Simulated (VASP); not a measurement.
# EuO: magnetic orders

Is EuO a ferromagnet or an antiferromagnet at this level? The start is a cell from a database of measured crystal structures.

Main program and level: VASP 6.6.1; PBE, DFT+U (Eu f 6 eV), spin-polarised, from parallel moments; plane waves and PAW (Eu, O), in the first sound run; inputs show where later runs differ.

## 1. Starting point

Symmetry: Fm-3m, No. 225, cubic system. Conventional cell: a = 5.144 Å, b = 5.144 Å, c = 5.144 Å, α = 90.00°, β = 90.00°, γ = 90.00°. Nearest to Eu lie 6 O at 2.57 Å. Nearest to O lie 6 Eu at 2.57 Å. Farther neighbours and most contacts between anions are not listed.

As a file:

```
Eu O
1.0
     0.00000    2.57195    2.57195
     2.57195    0.00000    2.57195
     2.57195    2.57195    0.00000
Eu O
1 1
Direct
  0.00000 0.00000 0.00000
  0.50000 0.50000 0.50000
```

## 2. Magnetic order, 2 atoms, start order ferro

Each run starts from other signs of the moments at the same geometry and cutoff; gentle mixing helps it keep them. Any wave vector in a name is a fraction of the reciprocal vectors of the first cell as typed.

INCAR

```
SYSTEM = EuO
PREC = Accurate
ENCUT = 480
EDIFF = 1E-06
NELM = 150
ISMEAR = -1
SIGMA = 0.1
LREAL = .FALSE.
ALGO = Normal
GGA = PE
NBANDS = 18
ISPIN = 2
MAGMOM = 7 0
LDAU = .TRUE.
LDAUTYPE = 2
LDAUL = 3 -1
LDAUU = 6 0
LDAUJ = 0 0
LDAUPRINT = 1
LASPH = .TRUE.
LMAXMIX = 6
AMIX = 0.2
BMIX = 1E-04
AMIX_MAG = 0.8
BMIX_MAG = 1E-04
LORBIT = 11
LWAVE = .FALSE.
LCHARG = .TRUE.
KPAR = 4
```

POSCAR

```
EuO
1.0
    0.0000000000      2.5719500000      2.5719500000
    2.5719500000      0.0000000000      2.5719500000
    2.5719500000      2.5719500000      0.0000000000
Eu O
1 1
Direct
    0.0000000000      0.0000000000      0.0000000000
    0.5000000000      0.5000000000      0.5000000000
```

KPOINTS

```
Automatic mesh
0
Gamma
10 10 10
0 0 0
```

PAW data sets: Eu and O (PBE family, release 64).

Command:

```bash
> mpirun -np 4 vasp_std
```

The log of the run:

```text
[banner, memory and clock lines left out]
running    4 mpi-ranks, on    1 nodes
 distrk:  each k-point on    1 cores,    4 groups
 distr:  one band on    1 cores,    1 groups

 POSCAR found type information on POSCAR EuO
 POSCAR found :  2 types and       2 ions
 LDA part: xc-table for (Slater+PW92), standard interpolation
 POSCAR, INCAR and KPOINTS ok, starting setup
 FFT: planning ... GRIDC
 FFT: planning ... GRID_SOFT
 FFT: planning ... GRID
 WAVECAR not read
 entering main loop
       N       E                     dE             d eps       ncg     rms          rms(c)
DAV:   1     0.152126505770E+03    0.15213E+03   -0.89852E+03  4256   0.566E+03
DAV:   2     0.608878674081E+01   -0.14604E+03   -0.12985E+03  4452   0.391E+02
DAV:   3    -0.144553810564E+02   -0.20544E+02   -0.19991E+02  5188   0.154E+02
DAV:   4    -0.163739770207E+02   -0.19186E+01   -0.18994E+01  6456   0.340E+01
DAV:   5    -0.164647573013E+02   -0.90780E-01   -0.90489E-01  6310   0.777E+00    0.302E+01
DAV:   6    -0.212425072999E+02   -0.47777E+01   -0.51160E+00  5704   0.385E+01    0.193E+01
DAV:   7    -0.212020323101E+02    0.40475E-01   -0.17947E+00  5804   0.185E+01    0.156E+01
DAV:   8    -0.211275419352E+02    0.74490E-01   -0.40934E-01  5252   0.203E+01    0.116E+01
DAV:   9    -0.211288141405E+02   -0.12722E-02   -0.14008E-01  6112   0.633E+00    0.959E+00
DAV:  10    -0.211286924634E+02    0.12168E-03   -0.94622E-03  5982   0.213E+00    0.646E+00
DAV:  11    -0.211307487464E+02   -0.20563E-02   -0.46436E-03  4946   0.115E+00    0.381E+00
DAV:  12    -0.211301104094E+02    0.63834E-03   -0.13051E-02  5578   0.249E+00    0.588E-01
DAV:  13    -0.211301489158E+02   -0.38506E-04   -0.85324E-04  6188   0.349E-01    0.255E-01
DAV:  14    -0.211301490845E+02   -0.16869E-06   -0.97803E-05  6184   0.109E-01    0.240E-01
DAV:  15    -0.211301182258E+02    0.30859E-04   -0.67813E-05  4790   0.105E-01    0.105E-01
DAV:  16    -0.211301201267E+02   -0.19008E-05   -0.17154E-05  5762   0.795E-02    0.460E-02
DAV:  17    -0.211301212929E+02   -0.11662E-05   -0.59243E-06  5404   0.337E-02    0.437E-02
DAV:  18    -0.211301213379E+02   -0.45051E-07   -0.43323E-07  3014   0.603E-03
   1 F= -.21130121E+02 E0= -.21127145E+02  d E =-.595358E-02  mag=     7.0000
```

The job ended after 18 s (4 MPI ranks of Intel Xeon 6975P-C (Granite Rapids), shared host; peak memory 0.81 GiB; 69 s of CPU time).

The logs omit lines about the potential files and the build; timing stands in the text.

OUTCAR, selected parts (step 2):

```text
ion  position               nearest neighbor table
   1  0.000  0.000  0.000-   2 2.57   2 2.57   2 2.57   2 2.57   2 2.57   2 2.57
   2  0.500  0.500  0.500-   1 2.57   1 2.57   1 2.57   1 2.57   1 2.57   1 2.57

  LATTYP: Found a face centered cubic cell.
 ALAT       =     5.1439000000

 Subroutine GETGRP returns: Found 48 space group operations
 (whereof 48 operations were pure point group operations)

The static configuration has the point symmetry O_h .

 Found     47 irreducible k-points:

   k-points           NKPTS =     47   k-points in BZ     NKDIM =     47   number of bands    NBANDS=     18

   dimension x,y,z NGX =    28 NGY =   28 NGZ =   28
   dimension x,y,z NGXF=    56 NGYF=   56 NGZF=   56

   ENCUT  =  480.0 eV  35.28 Ry    5.94 a.u.   6.50  6.50  6.50*2*pi/ulx,y,z

   NELECT =      23.0000    total number of electrons

 k-points in reciprocal lattice and weights: Automatic mesh
   0.00000000  0.00000000  0.00000000       0.001
   0.10000000  0.00000000  0.00000000       0.008
   0.20000000  0.00000000  0.00000000       0.008
   0.30000000  0.00000000  0.00000000       0.008
   0.40000000  0.00000000  0.00000000       0.008
   0.50000000  0.00000000  0.00000000       0.004
   0.10000000  0.10000000  0.00000000       0.006
   0.20000000  0.10000000  0.00000000       0.024
   0.30000000  0.10000000  0.00000000       0.024
[...]
-0.30000000  0.40000000  0.20000000       0.024
  -0.30000000  0.50000000  0.20000000       0.012

atom =   1  type =  1  l = 3

 onsite density matrix

spin component  1

  0.9732 -0.0000 -0.0014  0.0000  0.0000  0.0000 -0.0000
 -0.0000  0.9633 -0.0000  0.0000 -0.0000 -0.0000 -0.0000
 -0.0014 -0.0000  0.9739 -0.0000 -0.0000  0.0000 -0.0000
  0.0000  0.0000 -0.0000  0.9720  0.0000 -0.0000  0.0000
  0.0000 -0.0000 -0.0000  0.0000  0.9739  0.0000  0.0014
  0.0000 -0.0000  0.0000 -0.0000  0.0000  0.9750 -0.0000
 -0.0000 -0.0000 -0.0000  0.0000  0.0014 -0.0000  0.9732

spin component  2

  0.0033 -0.0000  0.0016  0.0000 -0.0000 -0.0000  0.0000
 -0.0000  0.0000  0.0000 -0.0000 -0.0000  0.0000  0.0000
  0.0016  0.0000  0.0025 -0.0000 -0.0000  0.0000 -0.0000
  0.0000 -0.0000 -0.0000  0.0045 -0.0000  0.0000  0.0000
 -0.0000 -0.0000 -0.0000 -0.0000  0.0025 -0.0000 -0.0016
 -0.0000  0.0000  0.0000  0.0000 -0.0000  0.0013 -0.0000
  0.0000  0.0000 -0.0000  0.0000 -0.0016 -0.0000  0.0033

 occupancies and eigenvectors

  o =  0.0000  v =  0.0000  0.0000  0.0000  0.0000  0.0000  0.0000  0.0000  0.0000  1.0000 -0.0000  0.0000 -0.0000 -0.0000 -0.0000      0.0000  0.0000  0.0000  0.0000  0.0000  0.0000  0.0000  0.0000  0.0000  0.0000  0.0000  0.0000  0.0000  0.0000
  o =  0.0013  v =  0.0000  0.0000  0.0000  0.0000  0.0000  0.0000  0.0000  0.6122 -0.0000 -0.7903 -0.0000 -0.0189  0.0064 -0.0146      0.0000  0.0000  0.0000  0.0000  0.0000  0.0000  0.0000  0.0000  0.0000  0.0000  0.0000  0.0000  0.0000  0.0000
  o =  0.0013  v =  0.0000  0.0000  0.0000  0.0000  0.0000  0.0000  0.0000 -0.0146 -0.0000  0.0188  0.0000 -0.7903 -0.0141 -0.6121      0.0000  0.0000  0.0000  0.0000  0.0000  0.0000  0.0000  0.0000  0.0000  0.0000  0.0000  0.0000  0.0000  0.0000
  o =  0.0013  v =  0.0000  0.0000  0.0000  0.0000  0.0000  0.0000  0.0000  0.0041 -0.0000 -0.0053  0.0000  0.0110 -0.9999  0.0085      0.0000  0.0000  0.0000  0.0000  0.0000  0.0000  0.0000  0.0000  0.0000  0.0000  0.0000  0.0000  0.0000  0.0000
  o =  0.0045  v =  0.0000  0.0000  0.0000  0.0000  0.0000  0.0000  0.0000  0.0000 -0.0000 -0.0000  1.0000  0.0007  0.0000 -0.0009      0.0000  0.0000  0.0000  0.0000  0.0000  0.0000  0.0000  0.0000  0.0000  0.0000  0.0000  0.0000  0.0000  0.0000
  o =  0.0045  v =  0.0000  0.0000  0.0000  0.0000  0.0000  0.0000  0.0000  0.0000  0.0000 -0.0000  0.0012 -0.6124  0.0000  0.7906      0.0000  0.0000  0.0000  0.0000  0.0000  0.0000  0.0000  0.0000  0.0000  0.0000  0.0000  0.0000  0.0000  0.0000
  o =  0.0045  v =  0.0000  0.0000  0.0000  0.0000  0.0000  0.0000  0.0000  0.7906 -0.0000  0.6124  0.0000 -0.0000 -0.0000  0.0000      0.0000  0.0000  0.0000  0.0000  0.0000  0.0000  0.0000  0.0000  0.0000  0.0000  0.0000  0.0000  0.0000  0.0000
  o =  0.9633  v =  0.0000  1.0000 -0.0000 -0.0000  0.0000  0.0000 -0.0000  0.0000  0.0000  0.0000  0.0000  0.0000  0.0000  0.0000      0.0000  0.0000  0.0000  0.0000  0.0000  0.0000  0.0000  0.0000  0.0000  0.0000  0.0000  0.0000  0.0000  0.0000
  o =  0.9720  v = -0.7906 -0.0000 -0.6124  0.0000  0.0000  0.0000 -0.0000  0.0000  0.0000  0.0000  0.0000  0.0000  0.0000  0.0000      0.0000  0.0000  0.0000  0.0000  0.0000  0.0000  0.0000  0.0000  0.0000  0.0000  0.0000  0.0000  0.0000  0.0000
  o =  0.9720  v =  0.0000  0.0000  0.0000  0.9635  0.1640  0.0000 -0.2117  0.0000  0.0000  0.0000  0.0000  0.0000  0.0000  0.0000      0.0000  0.0000  0.0000  0.0000  0.0000  0.0000  0.0000  0.0000  0.0000  0.0000  0.0000  0.0000  0.0000  0.0000
  o =  0.9720  v =  0.0000  0.0000 -0.0000  0.2678 -0.5900  0.0000  0.7617  0.0000  0.0000  0.0000  0.0000  0.0000  0.0000  0.0000      0.0000  0.0000  0.0000  0.0000  0.0000  0.0000  0.0000  0.0000  0.0000  0.0000  0.0000  0.0000  0.0000  0.0000
  o =  0.9750  v =  0.0000 -0.0000  0.0000 -0.0000 -0.0189  0.9997 -0.0146  0.0000  0.0000  0.0000  0.0000  0.0000  0.0000  0.0000      0.0000  0.0000  0.0000  0.0000  0.0000  0.0000  0.0000  0.0000  0.0000  0.0000  0.0000  0.0000  0.0000  0.0000
  o =  0.9750  v =  0.6124 -0.0000 -0.7906  0.0000  0.0000  0.0000 -0.0000  0.0000  0.0000  0.0000  0.0000  0.0000  0.0000  0.0000      0.0000  0.0000  0.0000  0.0000  0.0000  0.0000  0.0000  0.0000  0.0000  0.0000  0.0000  0.0000  0.0000  0.0000
  o =  0.9750  v =  0.0000 -0.0000  0.0000 -0.0000 -0.7903 -0.0239 -0.6122  0.0000  0.0000  0.0000  0.0000  0.0000  0.0000  0.0000      0.0000  0.0000  0.0000  0.0000  0.0000  0.0000  0.0000  0.0000  0.0000  0.0000  0.0000  0.0000  0.0000  0.0000

 average (electrostatic) potential at core
       1 -36.7930       2 -71.3550

 E-fermi :   3.8996

 spin component 1
 k-point     1 :       0.0000    0.0000    0.0000
  band No.  band energies     occupation
    ...
     11       3.1425      0.99949
     12       3.1425      0.99949
     13       3.6470      0.92594
     14       3.6470      0.92594
     15       3.6470      0.92594
     16       4.5513      0.00148
     17       6.5867      0.00000
     18       6.5867      0.00000

 k-point     2 :       0.1000    0.0000    0.0000
  band No.  band energies     occupation
    ...
     11       3.1131      0.99962
     12       3.1434      0.99948
     13       3.5042      0.98118
     14       3.5587      0.96799
     15       3.5587      0.96799
     16       5.0907      0.00001
     17       6.5875      0.00000
     18       6.8116      0.00000

 k-point     3 :       0.2000    0.0000    0.0000
  band No.  band energies     occupation
    ...
     11       3.0463      0.99980
     12       3.1456      0.99947
     13       3.3155      0.99710
     14       3.3793      0.99453
     15       3.3793      0.99453
     16       6.2689      0.00000
     17       6.6148      0.00000
     18       7.4221      0.00000

 k-point     4 :       0.3000    0.0000    0.0000
  band No.  band energies     occupation
    ...
     11       2.9772      0.99990
     12       3.1482      0.99946
     13       3.1938      0.99914
     14       3.2267      0.99881
     15       3.2267      0.99881
     16       6.7795      0.00000
     17       7.7258      0.00000
     18       8.2512      0.00000

 k-point     5 :       0.4000    0.0000    0.0000
  band No.  band energies     occupation
    ...
     11       2.9275      0.99994
     12       3.1399      0.99950
     13       3.1399      0.99950
     14       3.1499      0.99945
     15       3.1502      0.99944
     16       7.0387      0.00000
     17       9.0142      0.00000
     18       9.0326      0.00000

 k-point     6 :       0.5000    0.0000    0.0000
  band No.  band energies     occupation
    ...
     11       2.9100      0.99995
     12       3.1132      0.99962
     13       3.1132      0.99962
     14       3.1453      0.99947
     15       3.1511      0.99944
     16       7.1680      0.00000
     17       9.3340      0.00000
     18       9.6101      0.00000

  Total        0.1741700      0.1741700      0.1741700      0.0000000      0.0000000     -0.0000000
  in kB        8.2009941      8.2009941      8.2009941      0.0000000      0.0000000     -0.0000000
  external PRESSURE =       8.2009941 kB  Pullay stress =       0.0000000 kB

  energy-cutoff  :      480.00
  volume of cell :       34.03
      direct lattice vectors                 reciprocal lattice vectors
     0.000000000  2.571950000  2.571950000    -0.194405023  0.194405023  0.194405023
     2.571950000  0.000000000  2.571950000     0.194405023 -0.194405023  0.194405023
     2.571950000  2.571950000  0.000000000     0.194405023  0.194405023 -0.194405023

 POSITION                                       TOTAL-FORCE (eV/Angst)
 -----------------------------------------------------------------------------------
      0.00000      0.00000      0.00000        -0.000000      0.000000     -0.000000
      2.57195      2.57195      2.57195         0.000000     -0.000000      0.000000
 -----------------------------------------------------------------------------------
    total drift:                                0.000000      0.000000      0.000000

  FREE ENERGIE OF THE ION-ELECTRON SYSTEM (eV)
  ---------------------------------------------------
  free  energy   TOTEN  =       -21.1301213379 eV

  energy  without entropy=      -21.1241677607  energy(sigma->0) =      -21.12714455

 total charge
# of ion       s       p       d       f       tot
--------------------------------------------------
    1        2.033   5.802   0.305   6.813  14.953
    2        1.559   3.407   0.000   0.000   4.966
--------------------------------------------------
tot          3.592   9.209   0.305   6.813  19.919

 magnetization (x)
# of ion       s       p       d       f       tot
--------------------------------------------------
    1       -0.014  -0.114   0.073   6.780   6.724
    2       -0.005  -0.090   0.000   0.000  -0.094
--------------------------------------------------
tot         -0.019  -0.203   0.073   6.780   6.630

[... 6 further parts left out ...]
```

The cell holds one magnetic atom, so no antiferromagnetic order fits into it.

This step gave:

* electronic cycles: 18
* electrons: 23
* free energy (TOTEN): -21.13 eV
* energy at zero smearing: -21.13 eV
* Fermi energy: 3.900 eV
* moment of the cell, from the last line of the log: 7 μB
* metallic: yes

Spin moment in the PAW sphere by atom:

```tsv
atom	spin moment in the PAW sphere (μB)
Eu1	6.72
O2	-0.09
```

Spin density in the ac plane of the conventional cell at fractional y = 0.000, with atoms of Eu and O within 0.2 Å of it.

Ten even steps from '0' (-0.15 × 1e0 e/Å³) to '9' (9.39 × 1e0 e/Å³), each cell a mean:
```
83000000000016
21000000000001
00000000000000
00000000000000
00000000000000
00000134200000
00000289400000
00000168300000
00000012100000
00000000000000
00000000000000
00000000000000
42000000000013
94000000000028
```
Columns run along a (5.1 Å), rows up along c (5.1 Å), edges of the conventional cell, whose origin can differ from the input's. Atoms in or near the plane, at fractional coordinates: Eu at (0.00, 0.00), Eu at (0.50, 0.50), O at (0.50, 0.00), O at (0.00, 0.50).

Valence density in the ac plane of the conventional cell at fractional y = 0.000, with atoms of Eu and O within 0.2 Å of it. It is the smooth field of the valence electrons, not physical close to the nuclei.

Ten even steps from '_' (0.07 × 1e0 e/Å³) to '@' (9.62 × 1e0 e/Å³), each cell a mean:
```
@@++..____..==++::______--##
==::________....________..--
____________________________
____________________________
____________......__________
--..______::++**--..______::
##--______==@@@@**..____..++
++::______--##@@++..____..==
..________..--==::________..
____________________________
____________________________
....______________________..
**--..______::--..______::++
@@**..____..++##--______==@@
```
Columns run along a (5.1 Å), rows up along c (5.1 Å), edges of the conventional cell, whose origin can differ from the input's. Atoms in or near the plane, at fractional coordinates: Eu at (0.00, 0.00), Eu at (0.50, 0.50), O at (0.50, 0.00), O at (0.00, 0.50).

The largest moment at the end is 6.72 μB, and the moments of the cell sum to 7.00 μB.

[end of part 1 of 3]

[Lines on the potential files, build, host, timing and source positions are cut from VASP's logs without a mark.]

[Logs are printed without paths, hosts, clocks, repeated set-up lines and the standing remarks that a program may print on its own settings, such as how far it seeks lower states.]

[Hosts, paths, dates, database ids (printed as entryN), source tags and the programs' standing remarks are cut or masked in the printed files.]

[Runs that stopped without an error message from VASP are left out.]

[In band tables of VASP the shares of atoms and orbitals are scaled to a sum of 1 inside the atoms' spheres.]
